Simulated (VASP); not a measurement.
# LiZn (Fd-3m) in VASP: notebook

The runs below take LiZn through single point, relaxation of cell and atoms, with r2SCAN.

All numbers are computed with VASP 6.6.1; they aren't measurements. Logs are shortened: lines on timing, memory, paths and dates and some standing lists are left out, and cuts for length are marked.

## 1. Starting point

It takes space group Fd-3m (No. 227, cubic). The conventional cell has a = 6.095 Å, b = 6.095 Å, c = 6.095 Å, α = 90.00°, β = 90.00°, γ = 90.00°. Around Zn (site symmetry -43m) lie 4 Zn at 2.64 Å and 4 Li at 2.64 Å. Around Li (site symmetry -43m) lie 4 Zn at 2.64 Å and 4 Li at 2.64 Å.

## 2. Single point, r2SCAN

File POSCAR:

```
LiZn
1.0
    0.0000000000      3.0476010828      3.0476010828
    3.0476010828      0.0000000000      3.0476010828
    3.0476010828      3.0476010828      0.0000000000
Zn Li
2 2
Direct
    0.5000000000      0.5000000000      0.5000000000
    0.7500000000      0.7500000000      0.7500000000
    0.0000000000      0.0000000000      0.0000000000
    0.2500000000      0.2500000000      0.2500000000
```

File INCAR.step1:

```
SYSTEM = LiZn
PREC = Accurate
ENCUT = 520
ISMEAR = 1
SIGMA = 0.1737
LREAL = .FALSE.
LASPH = .TRUE.
NELM = 100
NBANDS = 23
GGA = PE
ALGO = Normal
EDIFF = 1E-4
LWAVE = .TRUE.
LCHARG = .FALSE.
```

File INCAR.step2:

```
SYSTEM = LiZn
PREC = Accurate
ENCUT = 520
EDIFF = 1E-6
ISMEAR = 1
SIGMA = 0.1737
LREAL = .FALSE.
LASPH = .TRUE.
NELM = 100
ALGO = Normal
ISIF = 2
LWAVE = .FALSE.
LCHARG = .TRUE.
METAGGA = R2SCAN
LMIXTAU = .TRUE.
LELF = .TRUE.
LVHAR = .TRUE.
NBANDS = 23
ISTART = 1
```

File KPOINTS:

```
regular mesh
0
G
  9 9 9
  0 0 0
```

Potentials or basis: VASP PAW PBE potentials, release 64 (Zn, Li_sv).

The run is started by

```console
$ cat potpaw_PBE.64/Zn/POTCAR potpaw_PBE.64/Li_sv/POTCAR > POTCAR
$ cp INCAR.step1 INCAR
$ mpirun -np 1 vasp_std > vasp.out
$ cp INCAR.step2 INCAR
$ mpirun -np 1 vasp_std > vasp.out
```

OUTCAR:

```text
SYSTEM = LiZn
   PREC = Accurate
   ENCUT = 520
   EDIFF = 1E-6
   ISMEAR = 1
   LREAL = .FALSE.
   LASPH = .TRUE.
   NELM = 100
   ISIF = 2
   METAGGA = R2SCAN
   ISTART = 1

 ion  position               nearest neighbor table
   1  0.500  0.500  0.500-   4 2.64   4 2.64   4 2.64   2 2.64   4 2.64   2 2.64   2 2.64   2 2.64

   2  0.750  0.750  0.750-   1 2.64   1 2.64   1 2.64   1 2.64   3 2.64   3 2.64   3 2.64   3 2.64

   3  0.000  0.000  0.000-   2 2.64   2 2.64   2 2.64   2 2.64
   4  0.250  0.250  0.250-   1 2.64   1 2.64   1 2.64   1 2.64

  LATTYP: Found a face centered cubic cell.
 ALAT       =     6.0952021656

  Lattice vectors:

 A1 = (   0.0000000000,   3.0476010828,   3.0476010828)
 A2 = (   3.0476010828,   0.0000000000,   3.0476010828)
 A3 = (   3.0476010828,   3.0476010828,   0.0000000000)

Analysis of symmetry for initial positions (statically):
=====================================================================
 Subroutine PRICEL returns:
 Original cell was already a primitive cell.

 Routine SETGRP: Setting up the symmetry group for a
 face centered cubic supercell.

 Subroutine GETGRP returns: Found 48 space group operations
 (whereof 24 operations were pure point group operations)
 out of a pool of 48 trial point group operations.

The static configuration has the point symmetry T_d .
 The point group associated with its full space group is O_h .

Analysis of symmetry for dynamics (positions and initial velocities):
=====================================================================
 Subroutine PRICEL returns:
 Original cell was already a primitive cell.

 Routine SETGRP: Setting up the symmetry group for a
 face centered cubic supercell.

 Subroutine GETGRP returns: Found 48 space group operations
 (whereof 24 operations were pure point group operations)
 out of a pool of 48 trial point group operations.

The dynamic configuration has the point symmetry T_d .
 The point group associated with its full space group is O_h .

 Subroutine INISYM returns: Found 48 space group operations
 (whereof 24 operations are pure point group operations),
 and found     1 'primitive' translations

----------------------------------------------------------------------------------------

                                     Primitive cell

  volume of cell :      56.6115

  direct lattice vectors                    reciprocal lattice vectors
     0.000000000  3.047601083  3.047601083    -0.164063467  0.164063467  0.164063467
     3.047601083  0.000000000  3.047601083     0.164063467 -0.164063467  0.164063467
     3.047601083  3.047601083  0.000000000     0.164063467  0.164063467 -0.164063467

  length of vectors
     4.309958784  4.309958784  4.309958784     0.284166261  0.284166261  0.284166261

  position of ions in fractional coordinates (direct lattice)
     0.500000000  0.500000000  0.500000000
     0.750000000  0.750000000  0.750000000
     0.000000000  0.000000000  0.000000000
     0.250000000  0.250000000  0.250000000

  ion indices of the primitive-cell ions
   primitive index   ion index
                 1           1
                 2           2
                 3           3
                 4           4

----------------------------------------------------------------------------------------

 KPOINTS: regular mesh

Automatic generation of k-mesh.
 Grid dimensions read from file:
 generate k-points for:    9    9    9

 Generating k-lattice:

  Cartesian coordinates                     Fractional coordinates (reciprocal lattice)
    -0.018229274  0.018229274  0.018229274     0.111111111  0.000000000  0.000000000
     0.018229274 -0.018229274  0.018229274     0.000000000  0.111111111  0.000000000
     0.018229274  0.018229274 -0.018229274     0.000000000  0.000000000  0.111111111

  Length of vectors
     0.031574029  0.031574029  0.031574029

  Shift w.r.t. Gamma in fractional coordinates (k-lattice)
     0.000000000  0.000000000  0.000000000

 Subroutine IBZKPT returns following result:
 ===========================================

 Found     35 irreducible k-points:

 Following reciprocal coordinates:
            Coordinates               Weight
  0.000000  0.000000  0.000000      1.000000
  0.111111  0.000000  0.000000      8.000000
  0.222222  0.000000  0.000000      8.000000
  0.333333  0.000000  0.000000      8.000000
  0.444444  0.000000  0.000000      8.000000
  0.111111  0.111111  0.000000      6.000000
[... 16 lines left out ...]
 -0.333333  0.333333  0.000000     12.000000
  0.444444  0.444444  0.000000      6.000000
 [... further k-points ...]
   k-points           NKPTS =     35   k-points in BZ     NKDIM =     35   number of bands    NBANDS=     23
   number of dos      NEDOS =    301   number of ions     NIONS =      4
   total plane-waves  NPLWV =  32768
   dimension x,y,z NGX =    32 NGY =   32 NGZ =   32
   dimension x,y,z NGXF=    64 NGYF=   64 NGZF=   64
   ions per type =               2   2
   NGX,Y,Z   is equivalent  to a cutoff of  12.34, 12.34, 12.34 a.u.
   NGXF,Y,Z  is equivalent  to a cutoff of  24.69, 24.69, 24.69 a.u.
 SYSTEM =  LiZn
   PREC   = accura    normal or accurate (medium, high low for compatibility)
   ISTART =      1    job   : 0-new  1-cont  2-samecut
   ICHARG =      0    charge: 1-file 2-atom 10-const
   ISPIN  =      1    spin polarized calculation?
   LNONCOLLINEAR =      F non collinear calculations
   LSORBIT =      F    spin-orbit coupling
   LASPH  =      T    aspherical Exc in radial PAW
   ENCUT  =  520.0 eV  38.22 Ry    6.18 a.u.   8.01  8.01  8.01*2*pi/ulx,y,z
   NELM   =    100;   NELMIN=  2; NELMDL=  0     # of ELM steps
   EDIFF  = 0.1E-05   stopping-criterion for ELM
   LREAL  =      F    real-space projection
   EDIFFG = 0.1E-04   stopping-criterion for IOM
   NSW    =      0    number of steps for IOM
   IBRION =     -1    ionic relax: 0-MD 1-quasi-New 2-CG
   NFREE  =      0    steps in history (QN), initial steepest desc. (CG)
   ISIF   =      2    stress and relaxation
   ISYM   =      2    0-nonsym 1-usesym 2-fastsym
   POTIM  = 0.5000    time-step for ionic-motion
   TEBEG  =    0.0;   TEEND  =   0.0 temperature during run
   PSTRESS=    0.0 pullay stress
   NELECT =      30.0000    total number of electrons
   NUPDOWN=      -1.0000    fix difference up-down
   EMIN   =  10.00;   EMAX   =-10.00  energy-range for DOS
   EFERMI =   0.00;   METHOD = LEGACY
   ISMEAR =     1;   SIGMA  =   0.17  broadening in eV -4-tet -1-fermi 0-gaus
   EFERMI_NEDOS =   21; number of points for ismear=-14 and -15
   IALGO  =     38    algorithm
   IMIX   =      4    mixing-type and parameters
     AMIX     =   0.40;   BMIX     =  1.00
     AMIX_MAG =   1.60;   BMIX_MAG =  1.00
  volume/ion in A,a.u.               =      14.15        95.51
  Fermi-wavevector in a.u.,A,eV,Ry     =   1.324790  2.503491 23.879167  1.755069
  Thomas-Fermi vector in A             =   2.454299
   LORBIT       =      0    0 simple, 1 ext, 2 COOP (PROOUT), +10 PAW based schemes
   METAGGA = R2SCAN    functional components
   LHFCALC =     F    Hartree Fock is set to
   AEXX    =    0.0000 exact exchange contribution
   IVDW    =     0    specifies the selected vdW correction
   LEPSILON=     F    determine dielectric tensor
   LRPA    =     F    only Hartree local field effects (RPA)
 non-spin polarized calculation
 Methfessel and Paxton  Order N= 1 SIGMA  =   0.17
  energy-cutoff  :      520.00
  volume of cell :       56.61
 maximum number of plane-waves:      1544
   NGX = 17   NGY = 17   NGZ = 17

 number of electron      30.0000018 magnetization

 Free energy of the ion-electron system (eV)
  ---------------------------------------------------
  ext. energy  EPLUGINS =         0.00000000
  ---------------------------------------------------
  free energy    TOTEN  =       -23.47024560 eV

  energy without entropy =      -23.46918743  energy(sigma->0) =      -23.46989287

 E-fermi :   2.1890     XC(G=0): -10.8101

 val. band max:        2.1682603115   @ k =   0.4444   0.2222   0.0000
 cond. band min:       2.2009023605   @ k =  -0.3333   0.3333   0.0000
 fundamental gap:      0.0326420490
 Fermi energy:         2.1890022696

 k-point     1 :       0.0000    0.0000    0.0000
  band No.  band energies     occupation
      1     -45.3585      2.00000
      2     -45.2990      2.00000
      3      -6.0575      2.00000
      4      -5.4469      2.00000
      5      -5.4469      2.00000
      6      -5.4468      2.00000
[... 15 lines left out ...]
     22       9.1333      0.00000
     23       9.1339      0.00000

 k-point     2 :       0.1111    0.0000    0.0000
  band No.  band energies     occupation
      1     -45.3572      2.00000
      2     -45.3005      2.00000
      3      -5.9418      2.00000
      4      -5.4852      2.00000
      5      -5.4852      2.00000
      6      -5.4411      2.00000
[... 15 lines left out ...]
     22       8.9837      0.00000
     23       9.7239      0.00000

 k-point     3 :       0.2222    0.0000    0.0000
  band No.  band energies     occupation
      1     -45.3534      2.00000
      2     -45.3042      2.00000
      3      -5.6580      2.00000
      4      -5.5034      2.00000
      5      -5.5034      2.00000
      6      -5.4244      2.00000
[... 15 lines left out ...]
     22       9.6671      0.00000
     23      11.4628      0.00000
[... 495 lines left out ...]
 k-point    23 :      -0.3333    0.3333    0.0000
  band No.  band energies     occupation
      1     -45.3359      2.00000
      2     -45.3212      2.00000
      3      -5.5492      2.00000
      4      -5.4984      2.00000
      5      -5.4358      2.00000
      6      -5.3017      2.00000
[... 15 lines left out ...]
     22      12.2695      0.00000
     23      13.0833      0.00000

 k-point    24 :       0.4444    0.4444    0.0000
  band No.  band energies     occupation
      1     -45.3337      2.00000
      2     -45.3235      2.00000
      3      -5.5227      2.00000
      4      -5.4523      2.00000
      5      -5.4523      2.00000
      6      -5.4392      2.00000
[... 15 lines left out ...]
     22      14.6771      0.00000
     23      15.1669      0.00000

 [... further k-points ...]

------------------------ aborting loop because EDIFF is reached ----------------------------------------

  FORCE on cell =-STRESS in cart. coord.  units (eV):
  Direction    XX          YY          ZZ          XY          YZ          ZX
  --------------------------------------------------------------------------------------
  -------------------------------------------------------------------------------------
  Total       -0.1067296     -0.1067296     -0.1067296     -0.0000000      0.0000000      0.0000000
  in kB       -3.0205863     -3.0205863     -3.0205863     -0.0000000      0.0000000      0.0000000
  external PRESSURE =      -3.0205863 kB  Pullay stress =       0.0000000 kB

 VOLUME and BASIS-vectors are now :
 -----------------------------------------------------------------------------
  energy-cutoff  :      520.00
  volume of cell :       56.61
      direct lattice vectors                 reciprocal lattice vectors
     0.000000000  3.047601083  3.047601083    -0.164063467  0.164063467  0.164063467
     3.047601083  0.000000000  3.047601083     0.164063467 -0.164063467  0.164063467
     3.047601083  3.047601083  0.000000000     0.164063467  0.164063467 -0.164063467

 POSITION                                       TOTAL-FORCE (eV/Angst)
 -----------------------------------------------------------------------------------
      3.04760      3.04760      3.04760         0.000000      0.000000      0.000000
      4.57140      4.57140      4.57140        -0.000000     -0.000000     -0.000000
      0.00000      0.00000      0.00000        -0.000000     -0.000000     -0.000000
      1.52380      1.52380      1.52380         0.000000      0.000000      0.000000
 -----------------------------------------------------------------------------------
    total drift:                               -0.000000     -0.000000      0.000000

  FREE ENERGIE OF THE ION-ELECTRON SYSTEM (eV)
  ---------------------------------------------------
  free  energy   TOTEN  =       -23.4702455964 eV

  energy  without entropy=      -23.4691874290  energy(sigma->0) =      -23.46989287
```

Run time: 2.8 min. Hardware: 1 thread of Intel Xeon Platinum 8488C (Sapphire Rapids), shared host; peak memory 0.2 GiB.

Results:

- Free energy: -23.4702 eV
- Band gap on the k mesh: none (metal or under the smearing width)

Levels at points of the mesh, in eV from the Fermi level:
| k point | band 13 | band 14 | band 15 | band 16 | band 17 | band 18 |
| --- | --- | --- | --- | --- | --- | --- |
| (0.00, 0.00, 0.00) | -6.98 | 3.69 | 3.69 | 3.69 | 3.84 | 3.84 |

Caveat: the cutoff is under 1.25 times the usual one of these potentials, so pressure, stress and relaxed cells hold a basis-set (Pulay) error; the PAW data sets were made with another functional, which shifts forces and pressure a little.

## 3. Relaxation of cell and atoms, r2SCAN

This run uses another cell than the first one, of 15.57 Å³/atom, 1.100 times its volume.

File POSCAR:

```
LiZn
1.0
    0.0000000000      3.1460350600      3.1460350600
    3.1460350600      0.0000000000      3.1460350600
    3.1460350600      3.1460350600      0.0000000000
Zn Li
2 2
Direct
    0.5000000000      0.5000000000      0.5000000000
    0.7500000000      0.7500000000      0.7500000000
    0.0000000000      0.0000000000      0.0000000000
    0.2500000000      0.2500000000      0.2500000000
```

File INCAR.step1:

```
PREC = Accurate ; ENCUT = 600
ISMEAR = 1 ; SIGMA = 0.1737
LREAL = False ; LASPH = True
NELM = 100 ; GGA = PE
ALGO = Normal ; EDIFF = 1E-4
LWAVE = True ; LCHARG = False
```

File INCAR.step2:

```
PREC = Accurate ; ENCUT = 600
EDIFF = 1E-6 ; ISMEAR = 1
SIGMA = 0.1737 ; LREAL = False
LASPH = True ; NELM = 100
ALGO = Normal ; ISIF = 3
LWAVE = False ; LCHARG = False
METAGGA = R2SCAN ; LMIXTAU = True
IBRION = 2 ; NSW = 100
EDIFFG = -0.03 ; ISTART = 1
```

File KPOINTS:

```
regular mesh
0
Gamma
  9 9 9
```

Potentials or basis: VASP PAW PBE potentials, release 64 (Zn, Li_sv).

The run is started by

```console
$ cat potpaw_PBE.64/Zn/POTCAR potpaw_PBE.64/Li_sv/POTCAR > POTCAR
$ cp INCAR.step1 INCAR
$ mpirun -np 1 vasp_std > vasp.out
$ cp INCAR.step2 INCAR
$ mpirun -np 1 vasp_std > vasp.out
```

It took 14 min on 1 thread of Intel Xeon Platinum 8488C (Sapphire Rapids), shared host; peak memory 0.25 GiB.

The run converged. Its results:

* Free energy: -23.4812 eV
* Relaxed volume: 14.06 Å³/atom
* Relaxed cell: a = 4.300 Å, b = 4.300 Å, c = 4.300 Å, α = 60.00°, β = 60.00°, γ = 60.00°
* Space group after relaxing (to 0.05 Å): Fd-3m (No. 227)
* Energy gained by relaxing: 20.4 meV/atom
* Ionic steps: 4
* Pressure after relaxing: -0.2 GPa
* Band gap on the k mesh: none (metal or under the smearing width)

Step by step:
| step | energy change (eV) | largest force (eV/Å) | pressure (GPa) | volume (Å³) |
| --- | --- | --- | --- | --- |
| 1 | 0.0000 | 0.0000 | -3.80 | 62.28 |
| 2 | -0.0597 | 0.0000 | -2.27 | 59.01 |
| 3 | -0.0775 | 0.0000 | 1.18 | 54.91 |
| 4 | -0.0817 | 0.0000 | -0.22 | 56.23 |

Final structure:
```
CELL_PARAMETERS angstrom
0.00000 3.04067 3.04067
3.04067 0.00000 3.04067
3.04067 3.04067 0.00000
ATOMIC_POSITIONS crystal
Zn 0.50000 0.50000 0.50000
Zn 0.75000 0.75000 0.75000
Li 0.00000 0.00000 0.00000
Li 0.25000 0.25000 0.25000
```

Levels at points of the mesh, in eV from the Fermi level:
```tsv
k point	band 11	band 12	band 13	band 14	band 15	band 16	band 17	band 18	band 19
(0.00, 0.00, 0.00)	-7.21	-6.98	-6.98	3.71	3.71	3.71	3.86	3.86	3.86
```

Caveat: the cutoff is under 1.25 times the usual one of these potentials, so pressure, stress and relaxed cells hold a basis-set (Pulay) error; the PAW data sets were made with another functional, which shifts forces and pressure a little.
